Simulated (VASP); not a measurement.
# A VASP study of HoSb (r2SCAN + U): structure first, properties next, part 2 of 2

What structure and properties does r2SCAN + U give HoSb, and how near are they to the measured ones? Left out of this account: 1 further run (core levels: core levels are not valid at this level). The start is a cell from a database of measured crystal structures.

VASP 6.6.1, plane waves and PAW; the level of theory is named at each step.

So far. Step 5 (Bands along the symmetry lines (r2SCAN + U)): There is no gap at this level. Step 6 (Density of states (r2SCAN + U)): The finer mesh and the other smearing move the Fermi level by +0.18 eV from the 6×6×6 run, one measure of the sampling error in the zero of the bands above. The relaxed cell has a = 6.184 Å (conventional setting).

**7. Optical spectrum (r2SCAN + U) (continued)**

The imaginary dielectric function, xx has structure finer than the step of the table below, so its rows give means over 0.5 eV, whole bins alone (the curve runs from 0 to 25.0 eV). Peaks (eV: height): 0.89: 16.4, 1.67: 18.9, 2.84: 13.3, 3.67: 14.1.

The imaginary dielectric function, xx by photon energy; means over each step:

```csv
photon energy (eV),"imaginary dielectric function, xx"
0.5,2.15
1.0,12.1
1.5,15.3
2.0,13.8
2.5,6.56
3.0,11.8
3.5,12.5
4.0,10.5
4.5,11.6
5.0,10.3
5.5,7.96
6.0,6.01
6.5,5.35
7.0,6.03
7.5,5.37
8.0,2.81
8.5,2.19
9.0,1.62
9.5,1.09
10.0,1.28
10.5,1.39
11.0,1.20
11.5,1.26
12.0,1.41
12.5,1.13
13.0,1.01
13.5,0.852
14.0,0.591
14.5,0.335
15.0,0.270
15.5,0.254
16.0,0.199
16.5,0.199
17.0,0.139
17.5,0.136
18.0,0.122
18.5,0.107
19.0,0.0937
19.5,0.0586
20.0,0.0477
20.5,0.0455
21.0,0.0353
21.5,0.0385
22.0,0.0358
22.5,0.0357
23.0,0.0384
23.5,0.0344
24.0,0.0378
24.5,0.0708
```

The real dielectric function, xx by photon energy:

photon energy (eV), real dielectric function, xx and a bar from the least value:
```
        0       19.8 ##############################
        1       15.1 ########################
        2        3.3 #########
        3        6.3 #############
        4        3.1 ########
        5       -0.8 ###
        6       -3.2 
        7       -1.5 ##
        8       -3.3 
        9       -2.2 ##
       10       -0.8 ###
       11       -0.6 ####
       12       -0.4 ####
       13       -0.6 ####
       14       -0.6 ####
       15       -0.2 ####
       16        0.0 ####
       17        0.2 #####
       18        0.3 #####
       19        0.5 #####
       20        0.6 #####
       21        0.7 #####
       22        0.8 #####
       23        0.9 ######
       24        1.1 ######
```

At these settings, which differ from those of the relaxation, the cell is under a tension of 0.5 GPa.

**8. Band structure (r2SCAN + U + SOC)**

This step: r2SCAN, DFT+U (Ho f 7 eV), spin-orbit coupling, spin-polarised from a ferromagnetic start; plane waves and PAW (Ho, Sb) (VASP 6.6.1).

The mesh alone shows little of the dispersion and can miss band extrema, so KPOINTS_OPT adds a path through the symmetry points after the self-consistent cycle. Spin-orbit coupling needs spinors and the noncollinear program, where each band holds one electron.

Input file INCAR:

```
SYSTEM = HoSb
PREC = Accurate
ENCUT = 450
EDIFF = 1E-06
NELM = 150
ISMEAR = 0
SIGMA = 0.05
LREAL = .FALSE.
ALGO = Normal
METAGGA = R2SCAN
LASPH = .TRUE.
LNONCOLLINEAR = .TRUE.
MAGMOM = 0 0 3.968 0 0 -0.041
NBANDS = 38
GGA_COMPAT = .FALSE.
LSORBIT = .TRUE.
LORBMOM = .TRUE.
ISYM = -1
LDAU = .TRUE.
LDAUTYPE = 2
LDAUL = 3 -1
LDAUU = 7 0
LDAUJ = 0 0
LDAUPRINT = 1
LMAXMIX = 6
AMIX = 0.2
BMIX = 1E-04
AMIX_MAG = 0.8
BMIX_MAG = 1E-04
LORBIT = 11
LWAVE = .FALSE.
LCHARG = .FALSE.
KPAR = 2
```

Input file POSCAR:

```
HoSb
1.0
    0.0000000000      3.0921391019      3.0921391019
    3.0921391019      0.0000000000      3.0921391019
    3.0921391019      3.0921391019      0.0000000000
Ho Sb
1 1
Direct
    0.0000000000      0.0000000000      0.0000000000
    0.5000000000      0.5000000000      0.5000000000
```

Input file KPOINTS:

```
Automatic mesh
0
Gamma
5 5 5
0 0 0
```

Input file KPOINTS_OPT:

```
Line mode
16
Line-mode
Reciprocal
  0.00000000   0.00000000   0.00000000 GAMMA
  0.50000000   0.00000000   0.50000000 X

  0.50000000   0.00000000   0.50000000 X
  0.50000000   0.25000000   0.75000000 W

  0.50000000   0.25000000   0.75000000 W
  0.37500000   0.37500000   0.75000000 K

  0.37500000   0.37500000   0.75000000 K
  0.00000000   0.00000000   0.00000000 GAMMA

  0.00000000   0.00000000   0.00000000 GAMMA
  0.50000000   0.50000000   0.50000000 L

  0.50000000   0.50000000   0.50000000 L
  0.62500000   0.25000000   0.62500000 U

  0.62500000   0.25000000   0.62500000 U
  0.50000000   0.25000000   0.75000000 W

  0.50000000   0.25000000   0.75000000 W
  0.50000000   0.50000000   0.50000000 L

  0.50000000   0.50000000   0.50000000 L
  0.37500000   0.37500000   0.75000000 K

  0.62500000   0.25000000   0.62500000 U
  0.50000000   0.00000000   0.50000000 X
```

Potentials, in the order of the species: Ho and Sb (PBE family, release 64).

Command:

```console
> mpirun -np 2 vasp_ncl
```

Wall time 1.5 h (2 MPI ranks of AMD EPYC 7R43, shared host).

The run was cut off at its time limit.

At the end rms(c) stands at 2e+00, with no steady fall over the second half of the cycles shown.

The electronic loop had stalled, so mixing, ALGO or the starting state must change; more time alone may not help.

**9. What came out**

| Item | Value |
| --- | --- |
| relaxed volume | 29.56 Å³/atom |
| relaxed conventional cell a, b, c | 6.184, 6.184, 6.184 Å |
| space group after relaxing, within 0.02 Å | Fm-3m (No. 225) |
| moment of the cell (6×6×6 mesh) | 4.00 μB |
| largest site moment (6×6×6 mesh) | 3.97 μB on Ho1 |
| band gap | none, a metal |
| DOS at the Fermi level | 0.117 states/eV/cell |

In words: With r2SCAN + U, HoSb relaxes to 29.56 Å³/atom in space group Fm-3m, comes out as a metal and keeps moments of up to 3.97 μB (6×6×6 mesh). Against the listed cell the volume lies +2.7 %. Not obtained: band structure (r2SCAN + U + SOC), because the run hit its time limit. Bands along the symmetry lines (r2SCAN + U), spin up: Of the bands kept, 4 cross the Fermi level on this path. Bands along the symmetry lines (r2SCAN + U), spin down: Of the bands kept, 4 cross the Fermi level on this path. Spin-orbit coupling is left out, and with elements this heavy it would split and shift bands near the Fermi level. The k-sampling is coarse for a metal, so the Fermi level, moments, pressures and the shape of the cell carry errors. Only the typed magnetic starts were tried, so the magnetic ground state may differ and with it the other results. Only ferromagnetic starts were used, while the crystal orders antiferromagnetically, so what depends on the order belongs to another state. No search among competing phases was made, and a listed structure need not be the one stable at ambient conditions. All values are for a static lattice at zero temperature.

Calculation against experiment:

| quantity | measured | r2SCAN, DFT+U |
| --- | --- | --- |
| lattice constant a (Å) | 6.13 | 6.184 (+0.9 %) |

Measured values from pmc:7395779 (2020).

**Verdict.** The lattice constant a is off by +0.9 %. The runs are ferromagnetic and the sample is antiferromagnetic, so the match is not graded. Zero-point motion and thermal expansion are not in the computed lattice constants.

[Lines on the potential files, build, host, timing and source positions are cut from VASP's logs without a mark.]

[Logs are printed without paths, hosts, clocks, repeated set-up lines and the standing remarks that a program may print on its own settings, such as how far it seeks lower states.]

[Hosts, paths, dates, database ids (printed as entryN), source tags and the programs' standing remarks are cut or masked in the printed files.]

[A measured line is paired with the nearest computed mode of its activity, which favours agreement.]

[In band tables of VASP the shares of atoms and orbitals are scaled to a sum of 1 inside the atoms' spheres.]
